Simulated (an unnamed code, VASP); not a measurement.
# Cross-check of TiO2 (Anatase) between VASP and the unnamed code

One calculation is typed for both programs; each brings its own data sets and cutoff. How far apart do they land?

Program: the unnamed code. Level of theory: plane waves, with VASP 6.6.1 beside it; single point at LDA. Results are calculated unless marked as measured.

## (1) Starting point

The structure is tetragonal, space group I4_1/amd (No. 141). The conventional cell has a = 3.784 Å, b = 3.784 Å, c = 9.515 Å, α = 90.00°, β = 90.00°, γ = 90.00°. Nearest to Ti lie 6 O at 1.93 to 1.98 Å. O has 3 Ti at 1.93 to 1.98 Å nearest. Farther neighbours and most contacts between anions are not listed.

Coordinates:

```cif
data_structure
_symmetry_space_group_name_H-M 'P 1'
_symmetry_Int_Tables_number 1
_cell_length_a 5.4582
_cell_length_b 5.4582
_cell_length_c 5.4582
_cell_angle_alpha 139.435
_cell_angle_beta 139.435
_cell_angle_gamma 58.713
_cell_volume 68.13
loop_
_atom_site_label
_atom_site_type_symbol
_atom_site_fract_x
_atom_site_fract_y
_atom_site_fract_z
_atom_site_occupancy
Ti1 Ti 0.75000 0.25000 0.50000 1
Ti2 Ti 0.00000 0.00000 0.00000 1
O3 O 0.79190 0.79190 0.00000 1
O4 O 0.54190 0.04190 0.50000 1
O5 O 0.95810 0.45810 0.50000 1
O6 O 0.20810 0.20810 0.00000 1
```

## (2) VASP: single point, LDA

With cell and atoms fixed, the geometry can't cause a difference; cores, projectors, grids and the points listed under the comparison can.

Lines of VASP's logs that name or quote its potential files are left out.

File INCAR:

```
SYSTEM = TiO2
PREC = Accurate
ENCUT = 420
EDIFF = 1E-08
NELM = 100
ISMEAR = 0
SIGMA = 0.01
LREAL = .FALSE.
ALGO = Normal
GGA = CA
NBANDS = 30
LASPH = .TRUE.
LORBIT = 11
LWAVE = .TRUE.
LCHARG = .FALSE.
KPAR = 8
```

File POSCAR:

```
TiO2
1.0
   -1.8921000000      1.8921000000      4.7573000000
    1.8921000000     -1.8921000000      4.7573000000
    1.8921000000      1.8921000000     -4.7573000000
Ti O
2 4
Direct
    0.7500000000      0.2500000000      0.5000000000
    0.0000000000      0.0000000000      0.0000000000
    0.7919000000      0.7919000000      0.0000000000
    0.5419000000      0.0419000000      0.5000000000
    0.9581000000      0.4581000000      0.5000000000
    0.2081000000      0.2081000000      0.0000000000
```

File KPOINTS:

```
Automatic mesh
0
Gamma
6 6 6
0 0 0
```

Potentials, in the order of the species: Ti_sv and O (PBE family, release 64).

Run with:

```bash
mpirun -np 8 vasp_std
```

Numbers of over 12 decimals in the logs are rounded to 6 here.

What it wrote:

```text
[banner, memory and clock lines left out]
running    8 mpi-ranks, on    1 nodes
 distrk:  each k-point on    1 cores,    8 groups
 distr:  one band on    1 cores,    1 groups

 POSCAR found type information on POSCAR TiO
 POSCAR found :  2 types and       6 ions
|                                                                             |
|           W    W    AA    RRRRR   N    N  II  N    N   GGGG   !!!           |
|           W    W   A  A   R    R  NN   N  II  NN   N  G    G  !!!           |
|           W    W  A    A  R    R  N N  N  II  N N  N  G       !!!           |
|           W WW W  AAAAAA  RRRRR   N  N N  II  N  N N  G  GGG   !            |
|           WW  WW  A    A  R   R   N   NN  II  N   NN  G    G                |
|           W    W  A    A  R    R  N    N  II  N    N   GGGG   !!!           |
|                                                                             |
|     For optimal performance we recommend to set                             |
|       NCORE = 2 up to number-of-cores-per-socket                            |
|     NCORE specifies how many cores store one orbital (NPAR=cpu/NCORE).      |
|     This setting can greatly improve the performance of VASP for DFT.       |
|     The default, NCORE=1 might be grossly inefficient on modern             |
|     multi-core architectures or massively parallel machines. Do your        |
|     Unfortunately you need to use the default for GW and RPA                |
|     calculations (for HF NCORE is supported but not extensively tested      |
|     yet).                                                                   |
|                                                                             |

|                                                                             |
|               ----> ADVICE to this user running VASP <----                  |
|                                                                             |
|     You enforced a specific xc type in the INCAR file but a different       |
|     [... a line on the potential file left out ...]
|     I HOPE YOU KNOW WHAT YOU ARE DOING!                                     |
|                                                                             |

 LDA part: xc-table for (Slater(with rela. corr.)+CA(PZ))
 , standard interpolation
 POSCAR, INCAR and KPOINTS ok, starting setup
 FFT: planning ... GRIDC
 FFT: planning ... GRID_SOFT
 FFT: planning ... GRID
 WAVECAR not read
 entering main loop
       N       E                     dE             d eps       ncg     rms          rms(c)
DAV:   1     0.607150114357E+03    0.60715E+03   -0.21930E+04  1808   0.161E+03
DAV:   2     0.182773834699E+02   -0.58887E+03   -0.55874E+03  2040   0.503E+02
DAV:   3    -0.710020475304E+02   -0.89279E+02   -0.88293E+02  2678   0.189E+02
DAV:   4    -0.750966993905E+02   -0.40947E+01   -0.40903E+01  2514   0.390E+01
DAV:   5    -0.752595415270E+02   -0.16284E+00   -0.16281E+00  2422   0.619E+00    0.323E+01
DAV:   6    -0.595911365482E+02    0.15668E+02   -0.96858E+01  2312   0.959E+01    0.116E+01
DAV:   7    -0.592259220705E+02    0.36521E+00   -0.15163E+01  2308   0.317E+01    0.886E+00
DAV:   8    -0.591233509669E+02    0.10257E+00   -0.33394E+00  2172   0.185E+01    0.384E+00
DAV:   9    -0.589671008512E+02    0.15625E+00   -0.10257E+00  2182   0.976E+00    0.102E+00
DAV:  10    -0.589750100760E+02   -0.79092E-02   -0.10794E-01  2150   0.242E+00    0.530E-01
DAV:  11    -0.589698803766E+02    0.51297E-02   -0.24623E-02  2262   0.102E+00    0.770E-02
DAV:  12    -0.589700988013E+02   -0.21842E-03   -0.20335E-03  1932   0.514E-01    0.156E-01
DAV:  13    -0.589699064706E+02    0.19233E-03   -0.54362E-04  2144   0.239E-01    0.362E-02
DAV:  14    -0.589699033196E+02    0.31510E-05   -0.72623E-05  2536   0.765E-02    0.126E-02
DAV:  15    -0.589699030901E+02    0.22951E-06   -0.10478E-05  2308   0.309E-02    0.586E-03
DAV:  16    -0.589699029664E+02    0.12366E-06   -0.78577E-07  2106   0.795E-03    0.221E-03
DAV:  17    -0.589699029468E+02    0.19621E-07   -0.20476E-07  2268   0.320E-03    0.298E-04
DAV:  18    -0.589699029472E+02   -0.38017E-09   -0.71500E-09   978   0.609E-04
   1 F= -.58969903E+02 E0= -.58969903E+02  d E =-.111412E-12
 writing wavefunctions
```

From OUTCAR (step 2):

```text
ion  position               nearest neighbor table
   1  0.750  0.250  0.500-   3 1.93   6 1.93   3 1.93   6 1.93   5 1.98   4 1.98
   2  0.000  0.000  0.000-   4 1.93   5 1.93   4 1.93   5 1.93   3 1.98   6 1.98
   3  0.792  0.792  0.000-   1 1.93   1 1.93   2 1.98
   4  0.542  0.042  0.500-   2 1.93   2 1.93   1 1.98
   5  0.958  0.458  0.500-   2 1.93   2 1.93   1 1.98
   6  0.208  0.208  0.000-   1 1.93   1 1.93   2 1.98

  LATTYP: Found a body centered tetragonal cell.
 ALAT       =     3.7842000000
 C/A-ratio  =     2.5142962846

 Subroutine GETGRP returns: Found 16 space group operations
 (whereof  8 operations were pure point group operations)

The static configuration has the point symmetry D_2d.
 The point group associated with its full space group is D_4h.

 Found     30 irreducible k-points:

   k-points           NKPTS =     30   k-points in BZ     NKDIM =     30   number of bands    NBANDS=     30

   dimension x,y,z NGX =    36 NGY =   36 NGZ =   36
   dimension x,y,z NGXF=    72 NGYF=   72 NGZF=   72

   ENCUT  =  420.0 eV  30.87 Ry    5.56 a.u.   9.12  9.12  9.12*2*pi/ulx,y,z

   NELECT =      48.0000    total number of electrons

 k-points in reciprocal lattice and weights: Automatic mesh
   0.00000000  0.00000000  0.00000000       0.005
   0.16666667 -0.00000000  0.00000000       0.037
   0.33333333  0.00000000  0.00000000       0.037
   0.50000000  0.00000000  0.00000000       0.019
   0.16666667  0.16666667  0.00000000       0.037
   0.33333333  0.16666667 -0.00000000       0.074
   0.50000000  0.16666667  0.00000000       0.074
  -0.33333333  0.16666667 -0.00000000       0.074
  -0.16666667  0.16666667  0.00000000       0.019
[...]
-0.33333333 -0.33333333  0.33333333       0.009
   0.50000000  0.50000000  0.50000000       0.005

 average (electrostatic) potential at core
       1 -76.7997       2 -76.7997       3 -70.3112       4 -70.3112       5 -70.3112
       6 -70.3112

 E-fermi :   3.0280

 k-point     1 :       0.0000    0.0000    0.0000
  band No.  band energies     occupation
    ...
     20       2.2520      2.00000
     21       2.2520      2.00000
     22       2.2561      2.00000
     23       2.5449      2.00000
     24       2.5449      2.00000
     25       5.0181      0.00000
     26       5.7857      0.00000
     27       6.9330      0.00000
     28       6.9330      0.00000
     29       6.9737      0.00000
    ...

 k-point     2 :       0.1667   -0.0000    0.0000
  band No.  band energies     occupation
    ...
     20       1.6887      2.00000
     21       1.9892      2.00000
     22       2.2457      2.00000
     23       2.2818      2.00000
     24       2.5545      2.00000
     25       5.6038      0.00000
     26       5.8984      0.00000
     27       6.4106      0.00000
     28       6.6433      0.00000
     29       6.8669      0.00000
    ...

 k-point     3 :       0.3333    0.0000    0.0000
  band No.  band energies     occupation
    ...
     20       1.1382      2.00000
     21       1.3161      2.00000
     22       2.1369      2.00000
     23       2.2008      2.00000
     24       2.4344      2.00000
     25       6.0226      0.00000
     26       6.3438      0.00000
     27       6.4951      0.00000
     28       6.5626      0.00000
     29       6.8744      0.00000
    ...

  Total       -4.2930267     -4.2930267     -3.9152395      0.0000000     -0.0000000      0.0000000
  in kB     -100.9637496   -100.9637496    -92.0789205      0.0000000     -0.0000000      0.0000000
  external PRESSURE =     -98.0021399 kB  Pullay stress =       0.0000000 kB

  energy-cutoff  :      420.00
  volume of cell :       68.13
      direct lattice vectors                 reciprocal lattice vectors
    -1.892100000  1.892100000  4.757300000     0.000000000  0.264256646  0.105101633
     1.892100000 -1.892100000  4.757300000     0.264256646  0.000000000  0.105101633
     1.892100000  1.892100000 -4.757300000     0.264256646  0.264256646  0.000000000

 POSITION                                       TOTAL-FORCE (eV/Angst)
 -----------------------------------------------------------------------------------
      0.00000      1.89210      2.37865         0.000000      0.000000     -0.000000
      0.00000      0.00000      0.00000         0.000000      0.000000      0.000000
      0.00000      0.00000      7.53461        -0.000000      0.000000      0.084970
      0.00000      1.89210      0.39866         0.000000     -0.000000      0.084970
      0.00000      1.89210      4.35864         0.000000     -0.000000     -0.084970
      0.00000      0.00000      1.97999        -0.000000      0.000000     -0.084970
 -----------------------------------------------------------------------------------
    total drift:                               -0.000000      0.000000     -0.000000

  FREE ENERGIE OF THE ION-ELECTRON SYSTEM (eV)
  ---------------------------------------------------
  free  energy   TOTEN  =       -58.9699029472 eV

  energy  without entropy=      -58.9699029472  energy(sigma->0) =      -58.96990295

 total charge
# of ion       s       p       d       tot
------------------------------------------
    1        2.227   6.309   1.782  10.318
    2        2.227   6.309   1.782  10.318
    3        1.578   3.487   0.000   5.065
    4        1.578   3.487   0.000   5.065
    5        1.578   3.487   0.000   5.065
    6        1.578   3.487   0.000   5.065
--------------------------------------------------
tot         10.766  26.566   3.565  40.897

[... 3 further parts left out ...]
```

This run has no spin polarisation, although Ti can carry a moment. The PAW data sets were made with PBE, though LDA sets exist; this is a small mismatch.

## (3) the unnamed code: single point, LDA

The unnamed code runs on its default PAW (the set named soft_2) files.

The same cell, functional (in two slightly different forms), mesh and smearing now go to the unnamed code, which takes its cutoff from its data sets.

File input.yaml:

```yaml
crystal:
  lattice:
    - [-1.8921, 1.8921, 4.7573]
    - [1.8921, -1.8921, 4.7573]
    - [1.8921, 1.8921, -4.7573]
  atoms:
    - { symbol: Ti, position: [0.75, 0.25, 0.5] }
    - { symbol: Ti, position: [0.0, 0.0, 0.0] }
    - { symbol: O, position: [0.7919, 0.7919, 0.0] }
    - { symbol: O, position: [0.5419, 0.0419, 0.5] }
    - { symbol: O, position: [0.9581, 0.4581, 0.5] }
    - { symbol: O, position: [0.2081, 0.2081, 0.0] }
hamiltonian:
  xc: lda
  pseudopotentials: { kind: paw }
kpoints:
  mp_grid: { grid: [6, 6, 6] }
scf:
  occupations: { method: gaussian, width: 0.01 }
  n_extra_bands: 5
output:
  forces: true
  stress: true
  eigenvalues: true
```

Run with:

```bash
dft run input.yaml --threads 4 --pin off --max-ram 9216MiB --backend cpu --events-out ev --progress --plain --runs-dir out
```

What it wrote:

```text
basis.fft_grid_basis auto: the FFT boxes are laid along the combinations [[1, 0, 1], [0, 1, 1], [0, 0, 1]] of the cell's own vectors, 3.784, 3.784 and 5.458 Å long. The dense box has 27×27×40 points. Along the cell's own vectors, as sized, it would have 40×40×40, 2.19 times as many. Of the 16 symmetry operations that the crystal satisfies within crystal.symmetry.tolerance (time reversal apart; of a slab, those that k [...]
scf.n_extra_bands = 5 over 24 filled bands (N_el = 48.0): the run solves 29 bands
Engine: dft, aarch64-unknown-linux-gnu
Pseudopotentials: kind: paw
Pseudopotential: Ti, paw, valence charge 12, recommended cutoff 420 eV (normal), Ti.paw
Pseudopotential: O, paw, valence charge 6, recommended cutoff 420 eV (normal), O.paw
Functional definition: SPW92
  exchange = slater_x
  correlation = pw_c
Crystal: 6 atoms, lattice volume = 68.125 Å³
Basis set: ecut = 420 eV, 1315 PW (Γ), FFT grids on a1+a3, a2+a3, a3
Bands: 29, of which v1, the nominal top of the filled ones, is band 24 counted from 1 (23 counted from 0)
Symmetry: 16 space group operations
Space group: I41/amd (ITA 141), of the structure as read, at distance tolerance 4.1e-5 Å
k-points: 30 of 216
Non-local potential: Ti, projectors of the file, l = 0: 3, l = 1: 2, l = 2: 3, l = 3: 1
Non-local potential: O, projectors of the file, l = 0: 2, l = 1: 2, l = 2: 1
PAW form: soft (Blöchl's): semilocal exchange-correlation on the pseudo side does not see the compensation charge
PAW frozen core: Ti, regenerated for the run's functional, and the local potential with it (the file was generated under x = pbe(κ = 0.804, μ = 0.219515), c = pbe(β = 0.066725))
PAW frozen core: O, regenerated for the run's functional, and the local potential with it (the file was generated under x = pbe(κ = 0.804, μ = 0.219515), c = pbe(β = 0.066725))
PAW one-centre angular grid: Ti, 590 points (default); XC on 64 Gauss nodes
PAW one-centre angular grid: O, 110 points (default); XC on 64 Gauss nodes
Initial density: superposition of atomic densities (neutral atoms: chi_scale 0, normalization atom), corrected by the library's trained network
Initial wavefunctions: pseudopotential atomic-orbital guess
Functional: x = slater, c = lda
SCF iter   1: F=—  HF=-7130.473392 eV  |F-HF|=—  |Δ(HF+E_count)|=         —  Δρ=1.96e-2  dr2=2.35e-1  ethr=1.77e-3  ⟨swp⟩=5.4  Hψ=3662  notcnv=0
preconditioner: auto → none  [insulator: Δε(μ)=1.847 eV  Ē_g=9.264 eV  σ=0.010 eV  W_gap=1.00  n_scr=14 (ndim 8)  ℏωp=25.4 eV  f_vac=0.102  D(μ)=0.00/eV (n_scr^D=0)  ε∞_Penn≈8.5]
SCF iter   2: F=—  HF=-7130.494273 eV  |F-HF|=—  |Δ(HF+E_count)|=   2.09e-2  Δρ=2.40e-2  dr2=3.69e-1  ethr=4.89e-4  ⟨swp⟩=2.0  Hψ=1711  notcnv=0  defer=30
SCF iter   3: F=—  HF=-7130.422875 eV  |F-HF|=—  |Δ(HF+E_count)|=   7.14e-2  Δρ=3.87e-3  dr2=5.71e-3  ethr=4.89e-4  ⟨swp⟩=2.2  Hψ=1328  notcnv=0  defer=30
SCF iter   4: F=—  HF=-7130.421511 eV  |F-HF|=—  |Δ(HF+E_count)|=   1.36e-3  Δρ=8.83e-4  dr2=2.24e-4  ethr=1.19e-5  ⟨swp⟩=2.3  Hψ=1639  notcnv=0  defer=30
SCF iter   5: F=—  HF=-7130.421484 eV  |F-HF|=—  |Δ(HF+E_count)|=   2.62e-5  Δρ=3.71e-4  dr2=1.06e-4  ethr=4.67e-7  ⟨swp⟩=2.7  Hψ=1628  notcnv=0  defer=30
SCF iter   6: F=—  HF=-7130.421461 eV  |F-HF|=—  |Δ(HF+E_count)|=   2.31e-5  Δρ=7.94e-5  dr2=4.58e-6  ethr=2.21e-7  ⟨swp⟩=2.0  Hψ=1117  notcnv=0  defer=30
SCF iter   7: F=—  HF=-7130.421458 eV  |F-HF|=—  |Δ(HF+E_count)|=   3.59e-6  Δρ=5.95e-6  dr2=2.08e-8  ethr=2.08e-10  ⟨swp⟩=7.7  Hψ=4090  notcnv=0
SCF iter   8: F=-7130.421458 eV  HF=-7130.421458 eV  |F-HF|=1.36e-10  |Δ(HF+E_count)|=   4.34e-9  Δρ=6.52e-7  dr2=2.06e-10  ethr=4.33e-11  ⟨swp⟩=2.0  Hψ=2809  notcnv=0
SCF 1 converged in 8 iterations: F = -7130.421458 eV  dr2 = 2.06e-10
  greatest PAW one-centre occupation: 0.999 electrons in one spin orbital (limit 2), on the Ti atom at site 1 (counted from 0), in its partial waves of l = 0
SCF converged after 8 iterations
Free energy (F): -7130.421458 eV
Harris-Foulkes:  -7130.421458 eV  (|F-HF|=1.36e-10)
Internal energy: -7130.421458 eV  (E = F + TS)
E sigma→0 (E₀):  -7130.421458 eV
Fermi energy:    7.941000 eV
--- Per-component energies (eV) ---
  E_band       = -465.888326
  E_kinetic    = 1241.101415
  E_local      = -3573.963616  (includes V_loc(G=0)·N_el)
  E_nonlocal   = 211.802038
  E_hartree    = 1377.452985
  E_xc         = -484.836145
  E_vxc        = -618.186473  (∫ρ·V_xc dr)
  E_paw        = -2580.832340  (= ΣΔE_a)
  E_vpaw       = -481.558289  (= ΣTr[D̂ρ^β])
  E_aug_tail   = 0.010171  (compensation charges beyond the density's cutoff)
  E_ewald      = -3322.195552
  E_core_change = 1.039587  (= ΣΔE_core)
  E_smearing   = -0.000000  (= −TS)
  E_closure    = -0.000000  (closes the sum)
  Σ components = -7130.421458   (vs F -7130.421458, Δ=0.00e0)
--- Forces (eV/Å), atoms counted from 1 ---
  atom   1  Ti     0.00000000    -0.00000000    -0.00000000
  atom   2  Ti    -0.00000000    -0.00000000     0.00000000
  atom   3  O      0.00000000     0.00000000     0.12326506
  atom   4  O     -0.00000000    -0.00000000     0.12326506
  atom   5  O     -0.00000000     0.00000000    -0.12326506
  atom   6  O      0.00000000    -0.00000000    -0.12326506
  max |Σ_I F_I| component: 1.39e-17 eV/Å
--- Stress (GPa, compression-positive) ---
       -7.030298      -0.000000       0.000000
       -0.000000      -7.030298      -0.000000
        0.000000      -0.000000      -6.124608
  P = ⅓ Tr σ = -6.7284 GPa (-67.284 kbar)
--- Band table (eV; the first three rows and the last of 30) ---
  k-point 0: bands = [... 20 lower, 6.1830, 6.1856, 6.4731, 6.4731, 8.9713, 9.7405, 10.8876, 10.8876, ... 1 higher]
  k-point 1: bands = [... 20 lower, 5.6022, 5.7735, 6.2956, 6.6883, 9.8376, 9.9495, 10.1571, 10.5848, ... 1 higher]
  k-point 2: bands = [... 20 lower, 4.8735, 5.9804, 6.3542, 6.8424, 9.9548, 10.2383, 10.3832, 10.7350, ... 1 higher]
  k-point 29: bands = [... 20 lower, 5.6772, 5.6772, 6.8278, 6.8278, 9.3418, 9.3418, 10.6717, 10.6717, ... 1 higher]
```

Run time: 1.7 s. Hardware: 4 threads of Arm Neoverse V1, shared host; peak memory 0.37 GiB.

In the SCF lines HF is the Harris–Foulkes energy and dr2 the Hartree energy of the density residual, in eV; the loop may stop once dr2 is under the threshold and the program's other checks hold. Hψ counts applications of the Hamiltonian.

The run ends at a pressure of -6.73 GPa, with forces up to 0.12 eV/Å.

## (4) Side by side

Known differences besides the PAW data sets themselves: the two LDA forms differ slightly; the unnamed code makes its cores anew for this functional, VASP keeps those of its PBE data sets. Total energies have different zeros and are not compared.

Both answers:

```
              quantity  unnamed  VASP  difference
        pressure (GPa)   -6.73  -9.80       +3.07
gap on the k mesh (eV)   2.061  2.036      +0.025
```

Forces (eV/Å; atoms numbered as in POSCAR):

```csv
atom,"unnamed code x, y, z","VASP x, y, z"
Ti1,"0.000, 0.000, 0.000","0.000, 0.000, 0.000"
Ti2,"0.000, 0.000, 0.000","0.000, 0.000, 0.000"
O3,"0.000, 0.000, 0.123","0.000, 0.000, 0.085"
O4,"0.000, 0.000, 0.123","0.000, 0.000, 0.085"
O5,"0.000, 0.000, -0.123","0.000, 0.000, -0.085"
O6,"0.000, 0.000, -0.123","0.000, 0.000, -0.085"
```

The forces differ by 18 meV/Å r.m.s., which is 45.1 % of the r.m.s. force of 0.04 eV/Å (both taken over all components). The unnamed code's pressure holds a Pulay correction of 0.96 GPa; VASP's holds none.

## (5) Looking for the cause

The difference is large enough to ask for its cause, so further runs change the set-up of one program at a time, as the table lists.

| run | r.m.s. force difference (meV/Å) |
| --- | --- |
| as above | 18 |
| cores kept as stored, as VASP does, whose cores stay as stored | 15 |
| unnamed code's all-electron LAPW method | 15 |
| unnamed code's larger PAW set (cutoff 910 eV) | 15 |
| norm-conserving potentials (cutoff 1143 eV) | 26 |

Wall times of the further runs, in the table's order: the unnamed code 1.6 s, the unnamed code 16 s, the unnamed code 3.9 s and the unnamed code 3.1 s, on 4 threads of Arm Neoverse V1, shared host.

## (6) Summary of results

| Property | Result |
| --- | --- |
| r.m.s. force difference (single point, LDA) | 18 meV/Å |
| difference in pressure (single point, LDA) | 3.1 GPa |

The difference in pressure is 3.1 GPa (single point, LDA), beyond the 1 GPa picked in this series as the mark of a large difference. Also far apart in the single point, LDA pair: the difference in pressure, 3.1 GPa. For single point, LDA: no further run halves the r.m.s. force difference; only the unnamed code's side was varied. The all-electron run, which needs no data set, lies 15 meV/Å from VASP, against 18 for the unnamed code's PAW result. Differences of this kind measure data sets and numerical settings, not the functional's error against experiment.

[Lines on the potential files, build, host, timing and source positions are cut from VASP's logs without a mark.]

[Logs are printed without paths, hosts, clocks, repeated set-up lines and the standing remarks that a program may print on its own settings, such as how far it seeks lower states.]

[Hosts, paths, dates, database ids (printed as entryN), source tags and the programs' standing remarks are cut or masked in the printed files.]
